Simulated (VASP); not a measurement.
# Cs2TlInF6 (Fm-3m) in VASP: further runs

Cs2TlInF6 is run at these levels: PBEsol; tasks: single point.

All numbers are computed with VASP 6.6.1; they aren't measurements. Logs are shortened: lines on timing, memory, paths and dates and some standing lists are left out, and cuts for length are marked.

### 1 The cell of the first run

It takes space group Fm-3m (No. 225, cubic). The conventional cell has a = 9.425 Å, b = 9.425 Å, c = 9.425 Å, α = 90.00°, β = 90.00°, γ = 90.00°. Cs (site symmetry -43m) has 12 F at 3.34 Å and 4 Tl at 4.08 Å and 4 In at 4.08 Å within 4.4 Å. Tl (site symmetry m-3m) has 6 F at 2.60 Å within 3.4 Å. In (site symmetry m-3m) has 6 F at 2.12 Å within 2.8 Å. F (site symmetry 4mm) has 1 In at 2.12 Å and 1 Tl at 2.60 Å within 2.8 Å.

### 2 Single point, PBEsol (atoms displaced along a vibrational mode)

Contents of INCAR:

```
PREC = Accurate ; ENCUT = 520
EDIFF = 1E-7 ; ISMEAR = 0
SIGMA = 0.05 ; LREAL = False
LASPH = True ; NELM = 100
ALGO = Normal ; ISIF = 2
LWAVE = False ; LCHARG = False
GGA = PS ; NBANDS = 54
```

Contents of KPOINTS:

```
Automatic mesh
0
Gamma
  4 4 4
```

Contents of POSCAR:

```
Cs2TlInF6
1.0
    0.0000000000      4.7126951059      4.7126951059
    4.7126951059      0.0000000000      4.7126951059
    4.7126951059      4.7126951059      0.0000000000
Cs Tl In F
2 1 1 6
Direct
    0.7500000000      0.7500000000      0.7500000000
    0.2500000000      0.2500000000      0.2500000000
    0.0000000000      0.0000000000      0.0000000000
    0.5000000000      0.5000000000      0.5000000000
    0.7244682543      0.2755317457      0.2755317457
    0.2755317457      0.2755317457      0.7244682543
    0.2755317457      0.7244682543      0.7244682543
    0.2755317457      0.7244682543      0.2755317457
    0.7244682543      0.2755317457      0.7244682543
    0.7244682543      0.7244682543      0.2755317457
```

Potentials or basis: VASP PAW PBE potentials, release 64 (Cs_sv, Tl_d, In_d, F).

Launch:

```console
$ cat potpaw_PBE.64/Cs_sv/POTCAR potpaw_PBE.64/Tl_d/POTCAR potpaw_PBE.64/In_d/POTCAR potpaw_PBE.64/F/POTCAR > POTCAR
$ mpirun -np 1 vasp_std > vasp.out
```

OUTCAR:

```text
PREC = Accurate
   ENCUT = 520
   EDIFF = 1E-7
   ISMEAR = 0
   LREAL = False
   LASPH = True
   NELM = 100
   ISIF = 2
   GGA = PS

 ion  position               nearest neighbor table
   1  0.750  0.750  0.750-
   2  0.250  0.250  0.250-
   3  0.000  0.000  0.000-   5 2.60   6 2.60   7 2.60   8 2.60   9 2.60  10 2.60
   4  0.500  0.500  0.500-   5 2.12   6 2.12   7 2.12   8 2.12   9 2.12  10 2.12
   5  0.724  0.276  0.276-   4 2.12   3 2.60
   6  0.276  0.276  0.724-   4 2.12   3 2.60
   7  0.276  0.724  0.724-   4 2.12   3 2.60
   8  0.276  0.724  0.276-   4 2.12   3 2.60
   9  0.724  0.276  0.724-   4 2.12   3 2.60
  10  0.724  0.724  0.276-   4 2.12   3 2.60

  LATTYP: Found a face centered cubic cell.
 ALAT       =     9.4253902118

  Lattice vectors:

 A1 = (   0.0000000000,   4.7126951059,   4.7126951059)
 A2 = (   4.7126951059,   0.0000000000,   4.7126951059)
 A3 = (   4.7126951059,   4.7126951059,   0.0000000000)

Analysis of symmetry for initial positions (statically):
=====================================================================
 Subroutine PRICEL returns:
 Original cell was already a primitive cell.

 Routine SETGRP: Setting up the symmetry group for a
 face centered cubic supercell.

 Subroutine GETGRP returns: Found 48 space group operations
 (whereof 48 operations were pure point group operations)
 out of a pool of 48 trial point group operations.

The static configuration has the point symmetry O_h .

Analysis of symmetry for dynamics (positions and initial velocities):
=====================================================================
 Subroutine PRICEL returns:
 Original cell was already a primitive cell.

 Routine SETGRP: Setting up the symmetry group for a
 face centered cubic supercell.

 Subroutine GETGRP returns: Found 48 space group operations
 (whereof 48 operations were pure point group operations)
 out of a pool of 48 trial point group operations.

The dynamic configuration has the point symmetry O_h .

 Subroutine INISYM returns: Found 48 space group operations
 (whereof 48 operations are pure point group operations),
 and found     1 'primitive' translations

----------------------------------------------------------------------------------------

                                     Primitive cell

  volume of cell :     209.3332

  direct lattice vectors                    reciprocal lattice vectors
     0.000000000  4.712695106  4.712695106    -0.106096403  0.106096403  0.106096403
     4.712695106  0.000000000  4.712695106     0.106096403 -0.106096403  0.106096403
     4.712695106  4.712695106  0.000000000     0.106096403  0.106096403 -0.106096403

  length of vectors
     6.664757334  6.664757334  6.664757334     0.183764361  0.183764361  0.183764361

  position of ions in fractional coordinates (direct lattice)
     0.750000000  0.750000000  0.750000000
     0.250000000  0.250000000  0.250000000
     0.000000000  0.000000000  0.000000000
     0.500000000  0.500000000  0.500000000
     0.724468254  0.275531746  0.275531746
     0.275531746  0.275531746  0.724468254
     0.275531746  0.724468254  0.724468254
     0.275531746  0.724468254  0.275531746
     0.724468254  0.275531746  0.724468254
     0.724468254  0.724468254  0.275531746

  ion indices of the primitive-cell ions
   primitive index   ion index
                 1           1
                 2           2
                 3           3
                 4           4
                 5           5
                 6           6
                 7           7
                 8           8
                 9           9
                10          10

----------------------------------------------------------------------------------------

 KPOINTS: Automatic mesh

Automatic generation of k-mesh.
 Grid dimensions read from file:
 generate k-points for:    4    4    4

 Generating k-lattice:

  Cartesian coordinates                     Fractional coordinates (reciprocal lattice)
    -0.026524101  0.026524101  0.026524101     0.250000000  0.000000000  0.000000000
[... 58 lines left out ...]
  band No.  band energies     occupation
      1     -20.8274      2.00000
      2     -20.6053      2.00000
      3     -20.6053      2.00000
      4     -20.6038      2.00000
      5     -20.5547      2.00000
      6     -20.5547      2.00000
[... 46 lines left out ...]
     53       8.5415      0.00000
     54       8.5415      0.00000

 k-point     4 :       0.2500    0.2500    0.0000
  band No.  band energies     occupation
      1     -20.8513      2.00000
      2     -20.6134      2.00000
      3     -20.6010      2.00000
      4     -20.5703      2.00000
      5     -20.5590      2.00000
      6     -20.5590      2.00000
[... 46 lines left out ...]
     53       8.6093      0.00000
     54       9.3176      0.00000

 k-point     5 :       0.5000    0.2500    0.0000
  band No.  band energies     occupation
      1     -20.8233      2.00000
      2     -20.6245      2.00000
      3     -20.6030      2.00000
      4     -20.5793      2.00000
      5     -20.5614      2.00000
      6     -20.5574      2.00000
[... 46 lines left out ...]
     53       9.0476      0.00000
     54       9.3175      0.00000

 k-point     6 :      -0.2500    0.2500    0.0000
  band No.  band energies     occupation
      1     -20.8311      2.00000
      2     -20.6168      2.00000
      3     -20.6054      2.00000
      4     -20.5796      2.00000
      5     -20.5633      2.00000
      6     -20.5547      2.00000
[... 46 lines left out ...]
     53       8.7456      0.00000
     54       8.9012      0.00000

 k-point     7 :       0.5000    0.5000    0.0000
  band No.  band energies     occupation
      1     -20.8187      2.00000
      2     -20.6321      2.00000
      3     -20.6005      2.00000
      4     -20.5751      2.00000
      5     -20.5604      2.00000
      6     -20.5604      2.00000
[... 46 lines left out ...]
     53       9.0782      0.00000
     54       9.0932      0.00000

 k-point     8 :      -0.2500    0.5000    0.2500
  band No.  band energies     occupation
      1     -20.8153      2.00000
      2     -20.6302      2.00000
      3     -20.6033      2.00000
      4     -20.5675      2.00000
      5     -20.5675      2.00000
      6     -20.5626      2.00000
[... 46 lines left out ...]
     53       9.0387      0.00000
     54       9.4218      0.00000

------------------------ aborting loop because EDIFF is reached ----------------------------------------

  FORCE on cell =-STRESS in cart. coord.  units (eV):
  Direction    XX          YY          ZZ          XY          YZ          ZX
  --------------------------------------------------------------------------------------
  -------------------------------------------------------------------------------------
  Total       -1.1282348     -1.1282348     -1.1282348      0.0000000      0.0000000      0.0000000
  in kB       -8.6351928     -8.6351928     -8.6351928      0.0000000      0.0000000      0.0000000
  external PRESSURE =      -8.6351928 kB  Pullay stress =       0.0000000 kB

 VOLUME and BASIS-vectors are now :
 -----------------------------------------------------------------------------
  energy-cutoff  :      520.00
  volume of cell :      209.33
      direct lattice vectors                 reciprocal lattice vectors
     0.000000000  4.712695106  4.712695106    -0.106096403  0.106096403  0.106096403
     4.712695106  0.000000000  4.712695106     0.106096403 -0.106096403  0.106096403
     4.712695106  4.712695106  0.000000000     0.106096403  0.106096403 -0.106096403

 POSITION                                       TOTAL-FORCE (eV/Angst)
 -----------------------------------------------------------------------------------
      7.06904      7.06904      7.06904         0.000000      0.000000     -0.000000
      2.35635      2.35635      2.35635        -0.000000      0.000000      0.000000
      0.00000      0.00000      0.00000         0.000000      0.000000     -0.000000
      4.71270      4.71270      4.71270         0.000000      0.000000      0.000000
      2.59699      4.71270      4.71270         0.390959      0.000000      0.000000
      4.71270      4.71270      2.59699         0.000000      0.000000      0.390959
      6.82840      4.71270      4.71270        -0.390959      0.000000      0.000000
      4.71270      2.59699      4.71270         0.000000      0.390959      0.000000
      4.71270      6.82840      4.71270         0.000000     -0.390959      0.000000
      4.71270      4.71270      6.82840         0.000000      0.000000     -0.390959
 -----------------------------------------------------------------------------------
    total drift:                                0.000000      0.000000      0.000000

  FREE ENERGIE OF THE ION-ELECTRON SYSTEM (eV)
  ---------------------------------------------------
  free  energy   TOTEN  =       -44.3636811642 eV

  energy  without entropy=      -44.3636811642  energy(sigma->0) =      -44.36368116
```

Wall time 2.6 min (1 thread of Intel Xeon Platinum 8488C (Sapphire Rapids), shared host); peak memory 0.39 GiB.

What came out:

```
Free energy            : -44.3637 eV
Pressure               : -0.9 GPa
Largest force          : 0.391 eV/Å
Band gap on the k mesh : 3.50 eV (least direct gap 4.02 eV)
```

Forces in eV/Å, atoms in the order of the input:
```
Cs   0.000  0.000  0.000
Cs   0.000  0.000  0.000
Tl   0.000  0.000  0.000
In   0.000  0.000  0.000
F    0.391  0.000  0.000
F    0.000  0.000  0.391
F   -0.391  0.000  0.000
F    0.000  0.391  0.000
F    0.000 -0.391  0.000
F    0.000  0.000 -0.391
```

Caveat: the cell differs from its parent crystal (atoms displaced along a vibrational mode); the PAW data sets were made with another functional, which shifts forces and pressure a little; spin-orbit coupling is left out, which moves the levels of the heavy elements.

### 3 Single point, PBEsol (atoms displaced along a vibrational mode)

Contents of INCAR:

```
ALGO = Normal
EDIFF = 1E-6
ENCUT = 520
GGA = PS
ISIF = 2
ISMEAR = 0
LASPH = True
LCHARG = True
LELF = True
LREAL = False
LVHAR = True
LWAVE = False
NBANDS = 54
NELM = 60
PREC = Accurate
SIGMA = 0.05
```

Contents of KPOINTS:

```
k-points
0
Gamma
  4 4 4
```

Contents of POSCAR:

```
Cs2TlInF6
1.0
    0.0000000000      4.7126951059      4.7126951059
    4.7126951059      0.0000000000      4.7126951059
    4.7126951059      4.7126951059      0.0000000000
Cs Tl In F
2 1 1 6
Direct
    0.7500000000      0.7500000000      0.7500000000
    0.2500000000      0.2500000000      0.2500000000
    0.0000000000      0.0000000000      0.0000000000
    0.5000000000      0.5000000000      0.5000000000
    0.7340169306      0.2659830694      0.2659830694
    0.2659830694      0.2659830694      0.7340169306
    0.2659830694      0.7340169306      0.7340169306
    0.2659830694      0.7340169306      0.2659830694
    0.7340169306      0.2659830694      0.7340169306
    0.7340169306      0.7340169306      0.2659830694
```

Potentials or basis: VASP PAW PBE potentials, release 64 (Cs_sv, Tl_d, In_d, F).

Launch:

```console
$ cat potpaw_PBE.64/Cs_sv/POTCAR potpaw_PBE.64/Tl_d/POTCAR potpaw_PBE.64/In_d/POTCAR potpaw_PBE.64/F/POTCAR > POTCAR
$ mpirun -np 1 vasp_std > vasp.out
```

Wall time 2.1 min (1 thread of Intel Xeon Platinum 8488C (Sapphire Rapids), shared host); peak memory 0.39 GiB.

The run converged. Its results:

```
Free energy            : -43.8488 eV
Pressure               : -2.4 GPa
Largest force          : 1.435 eV/Å
Band gap on the k mesh : 2.21 eV (least direct gap 2.62 eV)
```

Forces in eV/Å, atoms in the order of the input:
```
Cs   0.000  0.000  0.000
Cs   0.000  0.000  0.000
Tl   0.000  0.000  0.000
In   0.000  0.000  0.000
F    1.435  0.000  0.000
F    0.000  0.000  1.435
F   -1.435  0.000  0.000
F    0.000  1.435  0.000
F    0.000 -1.435  0.000
F    0.000  0.000 -1.435
```

Levels at points of the mesh, in eV from the valence-band top:
```tsv
k point	band 39	band 40	band 41	band 42	band 43	band 44	band 45	band 46	band 47	band 48
(0.00, 0.00, 0.00)	-2.76	-2.70	-2.70	-2.70	-1.94	3.59	4.47	4.47	4.47	5.62
(0.50, 0.00, 0.00)	-2.86	-2.80	-2.78	-2.78	-0.41	2.21	5.66	5.66	6.30	6.36
(0.50, 0.50, 0.00)	-2.85	-2.85	-2.76	-2.71	-0.01	2.97	4.70	5.82	5.82	6.29
```

Caveat: the cell differs from its parent crystal (atoms displaced along a vibrational mode); the PAW data sets were made with another functional, which shifts forces and pressure a little; spin-orbit coupling is left out, which moves the levels of the heavy elements. A k mesh can miss the band edges.

### 4 Single point, PBEsol (atoms displaced along a vibrational mode)

Contents of INCAR:

```
SYSTEM = Cs2TlInF6
PREC = Accurate ; ENCUT = 520
EDIFF = 1E-7 ; ISMEAR = 0
SIGMA = 0.05 ; LREAL = .FALSE.
LASPH = .TRUE. ; NELM = 100
ALGO = Normal ; ISIF = 2
LWAVE = .FALSE. ; LCHARG = .TRUE.
GGA = PS ; LELF = .TRUE.
LVHAR = .TRUE. ; NBANDS = 54
```

Contents of KPOINTS:

```
regular mesh
0
G
  4 4 4
  0 0 0
```

Contents of POSCAR:

```
Cs2TlInF6
1.0
    0.0000000000      4.7126951059      4.7126951059
    4.7126951059      0.0000000000      4.7126951059
    4.7126951059      4.7126951059      0.0000000000
Cs Tl In F
2 1 1 6
Direct
    0.7500000000      0.7500000000      0.7500000000
    0.2500000000      0.2500000000      0.2500000000
    0.0000000000      0.0000000000      0.0000000000
    0.5000000000      0.5000000000      0.5000000000
    0.7117366859      0.2882633141      0.2882633141
    0.2882633141      0.2882633141      0.7117366859
    0.2882633141      0.7117366859      0.7117366859
    0.2882633141      0.7117366859      0.2882633141
    0.7117366859      0.2882633141      0.7117366859
    0.7117366859      0.7117366859      0.2882633141
```

Launch:

```console
$ cat potpaw_PBE.64/Cs_sv/POTCAR potpaw_PBE.64/Tl_d/POTCAR potpaw_PBE.64/In_d/POTCAR potpaw_PBE.64/F/POTCAR > POTCAR
$ mpirun -np 1 vasp_std > vasp.out
```

Wall time 2.7 min (1 thread of Intel Xeon Platinum 8488C (Sapphire Rapids), shared host); peak memory 0.39 GiB.

It converged, with:

| Item | Value |
| --- | --- |
| Free energy | -43.9029 eV |
| Pressure | 3.8 GPa |
| Largest force | 1.861 eV/Å |
| Band gap on the k mesh | 4.46 eV (least direct gap 4.99 eV) |

Forces on the atoms (eV/Å):
```
Cs   0.000  0.000  0.000
Cs   0.000  0.000  0.000
Tl   0.000  0.000  0.000
In   0.000  0.000  0.000
F   -1.861  0.000  0.000
F    0.000  0.000 -1.861
F    1.861  0.000  0.000
F    0.000 -1.861  0.000
F    0.000  1.861  0.000
F    0.000  0.000  1.861
```

Levels at points of the mesh, in eV from the valence-band top:
| k point | band 40 | band 41 | band 42 | band 43 | band 44 | band 45 | band 46 | band 47 |
| --- | --- | --- | --- | --- | --- | --- | --- | --- |
| (0.00, 0.00, 0.00) | -1.71 | -1.71 | -1.43 | -1.43 | 4.93 | 4.93 | 4.93 | 5.70 |
| (0.50, 0.00, 0.00) | -1.77 | -1.68 | -1.68 | -0.83 | 4.46 | 5.59 | 5.59 | 7.48 |
| (0.50, 0.50, 0.00) | -1.81 | -1.72 | -1.42 | 0.00 | 4.99 | 5.68 | 5.68 | 6.31 |

Caveat: the cell differs from its parent crystal (atoms displaced along a vibrational mode); the cell stands under pressure; the PAW data sets were made with another functional, which shifts forces and pressure a little; spin-orbit coupling is left out, which moves the levels of the heavy elements. A k mesh can miss the band edges.

### 5 Single point, PBEsol (atoms displaced along a vibrational mode)

Contents of INCAR:

```
  PREC = Accurate
  ENCUT = 520
  EDIFF = 1E-7
  ISMEAR = 0
  SIGMA = 0.05
  LREAL = False
  LASPH = True
  NELM = 60
  ALGO = Normal
  ISIF = 2
  LWAVE = False
  LCHARG = False
  GGA = PS
  NBANDS = 54
```

Contents of KPOINTS:

```
Automatic mesh
0
Gamma
  4 4 4
```

Contents of POSCAR:

```
Cs2TlInF6
1.0
    0.0000000000      4.7126951059      4.7126951059
    4.7126951059      0.0000000000      4.7126951059
    4.7126951059      4.7126951059      0.0000000000
Cs Tl In F
2 1 1 6
Direct
    0.7500000000      0.7500000000      0.7500000000
    0.2500000000      0.2500000000      0.2500000000
    0.0000000000      0.0000000000      0.0000000000
    0.5000000000      0.5000000000      0.5000000000
    0.7276511464      0.2723488536      0.2723488536
    0.2723488536      0.2723488536      0.7276511464
    0.2723488536      0.7276511464      0.7276511464
    0.2723488536      0.7276511464      0.2723488536
    0.7276511464      0.2723488536      0.7276511464
    0.7276511464      0.7276511464      0.2723488536
```

Launch:

```console
$ cat potpaw_PBE.64/Cs_sv/POTCAR potpaw_PBE.64/Tl_d/POTCAR potpaw_PBE.64/In_d/POTCAR potpaw_PBE.64/F/POTCAR > POTCAR
$ mpirun -np 1 vasp_std > vasp.out
```

Run time: 2.1 min. Hardware: 1 thread of Intel Xeon Platinum 8488C (Sapphire Rapids), shared host; peak memory 0.39 GiB.

The run converged. Its results:

```
Free energy            : -44.2563 eV
Pressure               : -1.5 GPa
Largest force          : 0.793 eV/Å
Band gap on the k mesh : 3.10 eV (least direct gap 3.57 eV)
```

Forces in eV/Å, atoms in the order of the input:
```
Cs   0.000  0.000  0.000
Cs   0.000  0.000  0.000
Tl   0.000  0.000  0.000
In   0.000  0.000  0.000
F    0.793  0.000  0.000
F    0.000  0.000  0.793
F   -0.793  0.000  0.000
F    0.000  0.793  0.000
F    0.000 -0.793  0.000
F    0.000  0.000 -0.793
```

Levels at points of the mesh, in eV from the valence-band top:
| k point | band 39 | band 40 | band 41 | band 42 | band 43 | band 44 | band 45 | band 46 | band 47 | band 48 |
| --- | --- | --- | --- | --- | --- | --- | --- | --- | --- | --- |
| (0.00, 0.00, 0.00) | -2.38 | -2.35 | -2.35 | -2.35 | -1.81 | 4.32 | 4.74 | 4.74 | 4.74 | 5.92 |
| (0.50, 0.00, 0.00) | -2.56 | -2.44 | -2.42 | -2.42 | -0.48 | 3.10 | 5.73 | 5.73 | 6.57 | 6.88 |
| (0.50, 0.50, 0.00) | -2.49 | -2.49 | -2.39 | -2.36 | 0.00 | 3.98 | 4.92 | 5.90 | 5.90 | 6.57 |

Caveat: the cell differs from its parent crystal (atoms displaced along a vibrational mode); the PAW data sets were made with another functional, which shifts forces and pressure a little; spin-orbit coupling is left out, which moves the levels of the heavy elements. A k mesh can miss the band edges.

### 6 Overview

```csv
cell,gap on the mesh (eV),pressure (GPa),largest force (eV/Å)
"as given, atomic positions A",3.50,-0.9,0.39
"as given, atomic positions B",2.21,-2.4,1.43
"as given, atomic positions C",4.46,3.8,1.86
"as given, atomic positions D",3.10,-1.5,0.79
```

Alike in all rows: task single point; level PBEsol; potentials or basis VASP PAW PBE potentials, release 64 (Cs_sv, Tl_d, In_d, F); no spin polarisation; k mesh 4 × 4 × 4; cutoff (eV) 520; smearing gaussian 0.05 eV.

Caveats: the PAW data sets were made with another functional, which shifts forces and pressure a little; spin-orbit coupling is left out, which moves the levels of the heavy elements; the cell stands under pressure (at least some runs).

Total energies depend on the potentials used, so only differences within one code and one set of settings carry meaning.
